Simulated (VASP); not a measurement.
# Ru4C in VASP: further runs

Runs on Ru4C. Level: PBEsol. Tasks: single point.

Program: VASP 6.6.1. These are calculated values, not measurements. Logs are shortened: lines on timing, memory, paths and dates and some standing lists are left out, and cuts for length are marked.

**1. The cell of the first run**

The cell holds a slab with vacuum, 5 atoms: a = 2.690 Å, b = 2.690 Å, c = 25.378 Å, α = 90.00°, β = 90.00°, γ = 120.00°.

**2. Single point, PBEsol**

File INCAR:

```
SYSTEM = Ru4C
ALGO     = Normal         ! electronic algorithm
DIPOL    = 0.5 0.5 0.501
EDIFF    = 1E-6           ! SCF threshold, eV
ENCUT    = 520            ! plane-wave cutoff, eV
GGA      = PS             ! functional
IDIPOL   = 3            
ISIF     = 2              ! what is computed and relaxed
ISMEAR   = 0              ! smearing method
LASPH    = .TRUE.         ! aspherical terms in the spheres
LCHARG   = .FALSE.        ! write CHGCAR
LDIPOL   = .TRUE.       
LREAL    = .FALSE.        ! projectors in reciprocal space
LWAVE    = .FALSE.        ! write WAVECAR
NBANDS   = 38             ! bands
NELM     = 100            ! most SCF steps
PREC     = Accurate       ! precision mode
SIGMA    = 0.1            ! smearing width, eV
```

File KPOINTS:

```
k-points
0
G
  12 12 1
  0 0 0
```

File POSCAR:

```
Ru4C
1.0
    2.6895239995      0.0000000000      0.0000000000
   -1.3447619997      2.3291961076      0.0000000000
    0.0000000000      0.0000000000     25.3778814273
Ru C
4 1
Direct
    0.6666666667      0.3333333333      0.3349373360
    0.3333333333      0.6666666667      0.4187095170
    0.6666666667      0.3333333333      0.4999152559
    0.3333333333      0.6666666667      0.5918873708
    0.3333333333      0.6666666667      0.6587567999
```

Potentials or basis: VASP PAW PBE potentials, release 64 (Ru_pv, C).

Run with:

```console
$ cat potpaw_PBE.64/Ru_pv/POTCAR potpaw_PBE.64/C/POTCAR > POTCAR
$ mpirun -np 1 vasp_std > vasp.out
```

OUTCAR:

```text
SYSTEM = Ru4C
   EDIFF = 1E-6
   ENCUT = 520
   GGA = PS
   ISIF = 2
   ISMEAR = 0
   LASPH = .TRUE.
   LREAL = .FALSE.
   NELM = 100
   PREC = Accurate

 ion  position               nearest neighbor table
   1  0.667  0.333  0.335-   2 2.63   2 2.63   2 2.63
   2  0.333  0.667  0.419-   3 2.58   3 2.58   3 2.58   1 2.63   1 2.63   1 2.63
   3  0.667  0.333  0.500-   2 2.58   2 2.58   2 2.58   4 2.80   4 2.80   4 2.80
   4  0.333  0.667  0.592-   5 1.70   3 2.80   3 2.80   3 2.80
   5  0.333  0.667  0.659-   4 1.70

  LATTYP: Found a hexagonal cell.
 ALAT       =     2.6895239995
 C/A-ratio  =     9.4358263514

  Lattice vectors:

 A1 = (   2.6895239995,   0.0000000000,   0.0000000000)
 A2 = (  -1.3447619997,   2.3291961076,   0.0000000000)
 A3 = (   0.0000000000,   0.0000000000,  25.3778814273)

Analysis of symmetry for initial positions (statically):
=====================================================================
 Subroutine PRICEL returns:
 Original cell was already a primitive cell.

 Routine SETGRP: Setting up the symmetry group for a
 hexagonal supercell.

 Subroutine GETGRP returns: Found  6 space group operations
 (whereof  6 operations were pure point group operations)
 out of a pool of 24 trial point group operations.

The static configuration has the point symmetry C_3v.

Analysis of symmetry for dynamics (positions and initial velocities):
=====================================================================
 Subroutine PRICEL returns:
 Original cell was already a primitive cell.

 Routine SETGRP: Setting up the symmetry group for a
 hexagonal supercell.

 Subroutine GETGRP returns: Found  6 space group operations
 (whereof  6 operations were pure point group operations)
 out of a pool of 24 trial point group operations.

The dynamic configuration has the point symmetry C_3v.

 Subroutine INISYM returns: Found  6 space group operations
 (whereof  6 operations are pure point group operations),
 and found     1 'primitive' translations

----------------------------------------------------------------------------------------

                                     Primitive cell

  volume of cell :     158.9779

  direct lattice vectors                    reciprocal lattice vectors
     2.689523999  0.000000000  0.000000000     0.371813005  0.214666338  0.000000000
    -1.344762000  2.329196108  0.000000000     0.000000000  0.429332677  0.000000000
     0.000000000  0.000000000 25.377881427     0.000000000  0.000000000  0.039404392

  length of vectors
     2.689523999  2.689523999 25.377881427     0.429332677  0.429332677  0.039404392

  position of ions in fractional coordinates (direct lattice)
     0.666666667  0.333333333  0.334937336
     0.333333333  0.666666667  0.418709517
     0.666666667  0.333333333  0.499915256
     0.333333333  0.666666667  0.591887371
     0.333333333  0.666666667  0.658756800

  ion indices of the primitive-cell ions
   primitive index   ion index
                 1           1
                 2           2
                 3           3
                 4           4
                 5           5

----------------------------------------------------------------------------------------

 KPOINTS: k-points

Automatic generation of k-mesh.
 Grid dimensions read from file:
 generate k-points for:   12   12    1

 Generating k-lattice:

  Cartesian coordinates                     Fractional coordinates (reciprocal lattice)
     0.030984417  0.017888862  0.000000000     0.083333333  0.000000000  0.000000000
     0.000000000  0.035777723  0.000000000     0.000000000  0.083333333  0.000000000
     0.000000000  0.000000000  0.039404392     0.000000000  0.000000000  1.000000000

  Length of vectors
     0.035777723  0.035777723  0.039404392

  Shift w.r.t. Gamma in fractional coordinates (k-lattice)
     0.000000000  0.000000000  0.000000000

 Subroutine IBZKPT returns following result:
 ===========================================

 Found     19 irreducible k-points:

 Following reciprocal coordinates:
            Coordinates               Weight
  0.000000  0.000000  0.000000      1.000000
  0.083333  0.000000  0.000000      6.000000
  0.166667  0.000000  0.000000      6.000000
  0.250000 -0.000000  0.000000      6.000000
  0.333333  0.000000  0.000000      6.000000
  0.416667 -0.000000  0.000000      6.000000
[... 11 lines left out ...]
  0.333333  0.250000  0.000000     12.000000
  0.333333  0.333333  0.000000      2.000000
   k-points           NKPTS =     19   k-points in BZ     NKDIM =     19   number of bands    NBANDS=     38
   number of dos      NEDOS =    301   number of ions     NIONS =      5
   total plane-waves  NPLWV =  76800
   dimension x,y,z NGX =    20 NGY =   20 NGZ =  192
   dimension x,y,z NGXF=    40 NGYF=   40 NGZF=  384
   ions per type =               4   1
   NGX,Y,Z   is equivalent  to a cutoff of  12.36, 12.36, 12.58 a.u.
   NGXF,Y,Z  is equivalent  to a cutoff of  24.72, 24.72, 25.16 a.u.
 SYSTEM =  Ru4C
   PREC   = accura    normal or accurate (medium, high low for compatibility)
   ISTART =      0    job   : 0-new  1-cont  2-samecut
   ICHARG =      2    charge: 1-file 2-atom 10-const
   ISPIN  =      1    spin polarized calculation?
   LNONCOLLINEAR =      F non collinear calculations
   LSORBIT =      F    spin-orbit coupling
   LASPH  =      T    aspherical Exc in radial PAW
   ENCUT  =  520.0 eV  38.22 Ry    6.18 a.u.   5.00  5.00 47.19*2*pi/ulx,y,z
   NELM   =    100;   NELMIN=  2; NELMDL= -5     # of ELM steps
   EDIFF  = 0.1E-05   stopping-criterion for ELM
   LREAL  =      F    real-space projection
   EDIFFG = 0.1E-04   stopping-criterion for IOM
   NSW    =      0    number of steps for IOM
   IBRION =     -1    ionic relax: 0-MD 1-quasi-New 2-CG
   NFREE  =      0    steps in history (QN), initial steepest desc. (CG)
   ISIF   =      2    stress and relaxation
   ISYM   =      2    0-nonsym 1-usesym 2-fastsym
   POTIM  = 0.5000    time-step for ionic-motion
   TEBEG  =    0.0;   TEEND  =   0.0 temperature during run
   PSTRESS=    0.0 pullay stress
   NELECT =      60.0000    total number of electrons
   NUPDOWN=      -1.0000    fix difference up-down
   EMIN   =  10.00;   EMAX   =-10.00  energy-range for DOS
   EFERMI =   0.00;   METHOD = LEGACY
   ISMEAR =     0;   SIGMA  =   0.10  broadening in eV -4-tet -1-fermi 0-gaus
   EFERMI_NEDOS =   21; number of points for ismear=-14 and -15
   IALGO  =     38    algorithm
   IMIX   =      4    mixing-type and parameters
     AMIX     =   0.40;   BMIX     =  1.00
     AMIX_MAG =   1.60;   BMIX_MAG =  1.00
  volume/ion in A,a.u.               =      31.80       214.57
  Fermi-wavevector in a.u.,A,eV,Ry     =   1.183077  2.235691 19.043679  1.399671
  Thomas-Fermi vector in A             =   2.319318
   LORBIT       =      0    0 simple, 1 ext, 2 COOP (PROOUT), +10 PAW based schemes
   GGA     = PS    functional components
   LHFCALC =     F    Hartree Fock is set to
   AEXX    =    0.0000 exact exchange contribution
   IVDW    =     0    specifies the selected vdW correction
   LEPSILON=     F    determine dielectric tensor
   LRPA    =     F    only Hartree local field effects (RPA)
 non-spin polarized calculation
 Gauss-broadening in eV      SIGMA  =   0.10
  energy-cutoff  :      520.00
  volume of cell :      158.98
 maximum number of plane-waves:      4335
 NGX is ok and might be reduce to    20
   NGX =  9   NGY =  9   NGZ = 95

 dipolmoment           0.000000      0.000000     -0.026441 electrons x Angstroem

 number of electron      60.0000005 magnetization

 dipolmoment           0.000000      0.000000      0.064071 electrons x Angstroem

 Free energy of the ion-electron system (eV)
  ---------------------------------------------------
  ext. energy  EPLUGINS =         0.00000000
  ---------------------------------------------------
  free energy    TOTEN  =       -44.77771896 eV

  energy without entropy =      -44.76663687  energy(sigma->0) =      -44.77217792

 E-fermi :   0.8857     XC(G=0):  -6.2253

 val. band max:        0.8802403070   @ k =   0.1667   0.1667   0.0000
 cond. band min:       0.9126983198   @ k =   0.4167   0.0833   0.0000
 fundamental gap:      0.0324580128
 Fermi energy:         0.8857401494

 k-point     1 :       0.0000    0.0000    0.0000
  band No.  band energies     occupation
      1     -42.7924      2.00000
      2     -42.2521      2.00000
      3     -41.9994      2.00000
      4     -41.9994      2.00000
      5     -41.9305      2.00000
      6     -41.6679      2.00000
[... 30 lines left out ...]
     37       2.0336      0.00000
     38       2.0336      0.00000

 k-point     2 :       0.0833    0.0000    0.0000
  band No.  band energies     occupation
      1     -42.7751      2.00000
      2     -42.2511      2.00000
      3     -42.0733      2.00000
      4     -42.0135      2.00000
      5     -41.9014      2.00000
      6     -41.6936      2.00000
[... 30 lines left out ...]
     37       2.0902      0.00000
     38       3.4331      0.00000

 k-point     3 :       0.1667    0.0000    0.0000
  band No.  band energies     occupation
      1     -42.7288      2.00000
      2     -42.2987      2.00000
      3     -42.1731      2.00000
      4     -42.0520      2.00000
      5     -41.8821      2.00000
      6     -41.8072      2.00000
[... 30 lines left out ...]
     37       2.9338      0.00000
     38       4.7999      0.00000

 k-point     4 :       0.2500   -0.0000    0.0000
  band No.  band energies     occupation
      1     -42.6716      2.00000
      2     -42.4769      2.00000
      3     -42.1883      2.00000
      4     -42.1040      2.00000
      5     -41.9710      2.00000
      6     -41.8866      2.00000
[... 30 lines left out ...]
     37       3.4994      0.00000
     38       4.6200      0.00000
[... 498 lines left out ...]
      4     -42.1901      2.00000
      5     -42.0690      2.00000
      6     -42.0464      2.00000
[... 30 lines left out ...]
     37       5.5780      0.00000
     38       5.7410      0.00000

 k-point    18 :       0.3333    0.2500    0.0000
  band No.  band energies     occupation
      1     -42.7221      2.00000
      2     -42.5725      2.00000
      3     -42.4833      2.00000
      4     -42.1906      2.00000
      5     -42.0881      2.00000
      6     -42.0564      2.00000
[... 30 lines left out ...]
     37       6.7804      0.00000
     38       7.6288      0.00000

 k-point    19 :       0.3333    0.3333    0.0000
  band No.  band energies     occupation
      1     -42.6539      2.00000
      2     -42.5866      2.00000
      3     -42.5517      2.00000
      4     -42.1459      2.00000
      5     -42.1348      2.00000
      6     -42.0237      2.00000
[... 30 lines left out ...]
     37       8.4350      0.00000
     38       8.6049      0.00000

------------------------ aborting loop because EDIFF is reached ----------------------------------------

 vacuum level on the upper side and lower side of the slab       (xc-potential included)         0.769        -1.004

  FORCE on cell =-STRESS in cart. coord.  units (eV):
  Direction    XX          YY          ZZ          XY          YZ          ZX
  --------------------------------------------------------------------------------------
  -------------------------------------------------------------------------------------
  Total       -0.0697627     -0.0697627     -1.1550015     -0.0000000     -0.0000000      0.0000000
  in kB       -0.7030677     -0.7030677    -11.6400891     -0.0000000     -0.0000000      0.0000000
  external PRESSURE =      -4.3487415 kB  Pullay stress =       0.0000000 kB

 VOLUME and BASIS-vectors are now :
 -----------------------------------------------------------------------------
  energy-cutoff  :      520.00
  volume of cell :      158.98
      direct lattice vectors                 reciprocal lattice vectors
     2.689523999  0.000000000  0.000000000     0.371813005  0.214666338  0.000000000
    -1.344762000  2.329196108  0.000000000     0.000000000  0.429332677  0.000000000
     0.000000000  0.000000000 25.377881427     0.000000000  0.000000000  0.039404392

 POSITION                                       TOTAL-FORCE (eV/Angst)
 -----------------------------------------------------------------------------------
      1.34476      0.77640      8.50000        -0.000000      0.000000      0.798285
     -0.00000      1.55280     10.62596         0.000000     -0.000000     -0.814821
      1.34476      0.77640     12.68679        -0.000000      0.000000      0.018165
     -0.00000      1.55280     15.02085         0.000000     -0.000000     -0.341087
     -0.00000      1.55280     16.71785         0.000000      0.000000      0.339459
 -----------------------------------------------------------------------------------
    total drift:                               -0.000000     -0.000000     -0.000041

  FREE ENERGIE OF THE ION-ELECTRON SYSTEM (eV)
  ---------------------------------------------------
  free  energy   TOTEN  =       -44.7777189641 eV

  energy  without entropy=      -44.7666368683  energy(sigma->0) =      -44.77217792

 vacuum level on the upper side and lower side of the slab         7.879         6.089
```

Run time: 2.5 min. Hardware: 1 thread of Intel Xeon 6975P-C (Granite Rapids), shared host; peak memory 0.3 GiB.

What came out:

```
Free energy            : -44.7777 eV
Largest force          : 0.815 eV/Å
Band gap on the k mesh : zero (bands 30 and 31 overlap by 2.19 eV)
```

Forces in eV/Å, atoms in the order of the input:
```
Ru   0.000  0.000  0.798
Ru   0.000  0.000 -0.815
Ru   0.000  0.000  0.018
Ru   0.000  0.000 -0.341
C    0.000  0.000  0.339
```

Caveat: the PAW data sets were made with another functional, which shifts forces and pressure a little.

**3. Single point, PBEsol**

File INCAR:

```
SYSTEM = Ru4C
PREC = Accurate
ENCUT = 520
EDIFF = 1E-7
ISMEAR = 0
SIGMA = 0.1
LREAL = .False.
LASPH = .True.
NELM = 60
ALGO = Normal
ISIF = 2
LWAVE = .False.
LCHARG = .False.
LDIPOL = .True.
IDIPOL = 3
DIPOL = 0.5 0.5 0.497
GGA = PS
NBANDS = 38
```

File KPOINTS:

```
regular mesh
0
Gamma
  12 12 1
  0 0 0
```

File POSCAR:

```
Ru4C
1.0
    2.6895239995      0.0000000000      0.0000000000
   -1.3447619997      2.3291961076      0.0000000000
    0.0000000000      0.0000000000     25.3778814273
Ru C
4 1
Direct
    0.6666666667      0.3333333333      0.3349373360
    0.3333333333      0.6666666667      0.4187095170
    0.6666666667      0.3333333333      0.5004109416
    0.3333333333      0.6666666667      0.5933755451
    0.0000000000      0.0000000000      0.6380489615
```

Potentials or basis: VASP PAW PBE potentials, release 64 (Ru_pv, C).

Run with:

```console
$ cat potpaw_PBE.64/Ru_pv/POTCAR potpaw_PBE.64/C/POTCAR > POTCAR
$ mpirun -np 1 vasp_std > vasp.out
```

Run time: 3.4 min. Hardware: 1 thread of Intel Xeon 6975P-C (Granite Rapids), shared host; peak memory 0.3 GiB.

Results (log left out):

- Free energy: -46.1457 eV
- Largest force: 0.857 eV/Å
- Band gap on the k mesh: zero (bands 30 and 31 overlap by 2.16 eV)

Forces in eV/Å, atoms in the order of the input:
```
Ru   0.000  0.000  0.837
Ru   0.000  0.000 -0.857
Ru   0.000  0.000  0.027
Ru   0.000  0.000 -0.074
C    0.000  0.000  0.067
```

Levels at points of the mesh, in eV from the Fermi level:
| k point | band 28 | band 29 | band 30 | band 31 | band 32 | band 33 |
| --- | --- | --- | --- | --- | --- | --- |
| (0.00, 0.00, 0.00) | -1.47 | -1.20 | -1.20 | -0.64 | -0.64 | 0.54 |
| (0.50, 0.00, 0.00) | 0.42 | 0.92 | 1.08 | 1.16 | 1.44 | 1.81 |

Caveat: the PAW data sets were made with another functional, which shifts forces and pressure a little.

**4. Single point, PBEsol**

File INCAR:

```
SYSTEM = Ru4C
PREC = Accurate ; ENCUT = 520
EDIFF = 1E-7 ; ISMEAR = 0
SIGMA = 0.1 ; LREAL = .FALSE.
LASPH = .TRUE. ; NELM = 100
ALGO = Normal ; ISIF = 2
LWAVE = .FALSE. ; LCHARG = .TRUE.
LDIPOL = .TRUE. ; IDIPOL = 3
DIPOL = 0.5 0.5 0.497 ; GGA = PS
LELF = .TRUE. ; LVHAR = .TRUE.
LVACPOTAV = .TRUE. ; NBANDS = 38
```

File KPOINTS:

```
Automatic mesh
0
G
  12 12 1
  0 0 0
```

File POSCAR:

```
Ru4C
1.0
    2.6895239995      0.0000000000      0.0000000000
   -1.3447619997      2.3291961076      0.0000000000
    0.0000000000      0.0000000000     25.3778814273
Ru C
4 1
Direct
    0.6666666666      0.3333333333      0.3349373360
    0.3333333333      0.6666666667      0.4187095170
    0.6660199124      0.3320398248      0.5015732757
    0.3316320376      0.6632640751      0.5912053781
   -0.3353811171     -0.6707622342      0.6361656924
```

Run with:

```console
$ cat potpaw_PBE.64/Ru_pv/POTCAR potpaw_PBE.64/C/POTCAR > POTCAR
$ mpirun -np 1 vasp_std > vasp.out
```

It took 8.6 min on 1 thread of Intel Xeon 6975P-C (Granite Rapids), shared host; peak memory 0.37 GiB.

The run converged. Its results:

* Free energy: -46.2904 eV
* Largest force: 1.043 eV/Å
* Band gap on the k mesh: zero (bands 30 and 31 overlap by 2.22 eV)
* Work function of the upper face: 5.67 eV
* Work function of the lower face: 5.20 eV

Forces on the atoms (eV/Å):
```
Ru   0.000  0.002  1.033
Ru   0.000 -0.013 -1.043
Ru   0.000  0.003  0.008
Ru   0.000 -0.003 -0.069
C    0.000  0.012  0.071
```

Levels at points of the mesh, in eV from the Fermi level:
| k point | band 28 | band 29 | band 30 | band 31 | band 32 | band 33 |
| --- | --- | --- | --- | --- | --- | --- |
| (0.00, 0.00, 0.00) | -1.59 | -1.59 | -1.56 | -0.59 | -0.58 | 0.53 |
| (0.50, 0.00, 0.00) | 0.28 | 0.70 | 1.08 | 1.16 | 1.43 | 1.69 |
| (0.00, 0.50, 0.00) | 0.27 | 0.70 | 1.07 | 1.16 | 1.43 | 1.69 |

Caveat: the PAW data sets were made with another functional, which shifts forces and pressure a little.

**5. Overview**

| cell | gap on the mesh (eV) | largest force (eV/Å) |
| --- | --- | --- |
| as given, atomic positions A | none | 0.81 |
| as given, atomic positions B | none | 0.86 |
| as given, atomic positions C | none | 1.04 |

Alike in all rows: task single point; level PBEsol; potentials or basis VASP PAW PBE potentials, release 64 (Ru_pv, C); no spin polarisation; k mesh 12 × 12 × 1; cutoff (eV) 520; smearing gaussian 0.1 eV.

Caveats: the PAW data sets were made with another functional, which shifts forces and pressure a little.

Total energies depend on the potentials used, so only differences within one code and one set of settings carry meaning.

The gap in the log of VASP goes by the Fermi energy; the results here count the filled bands.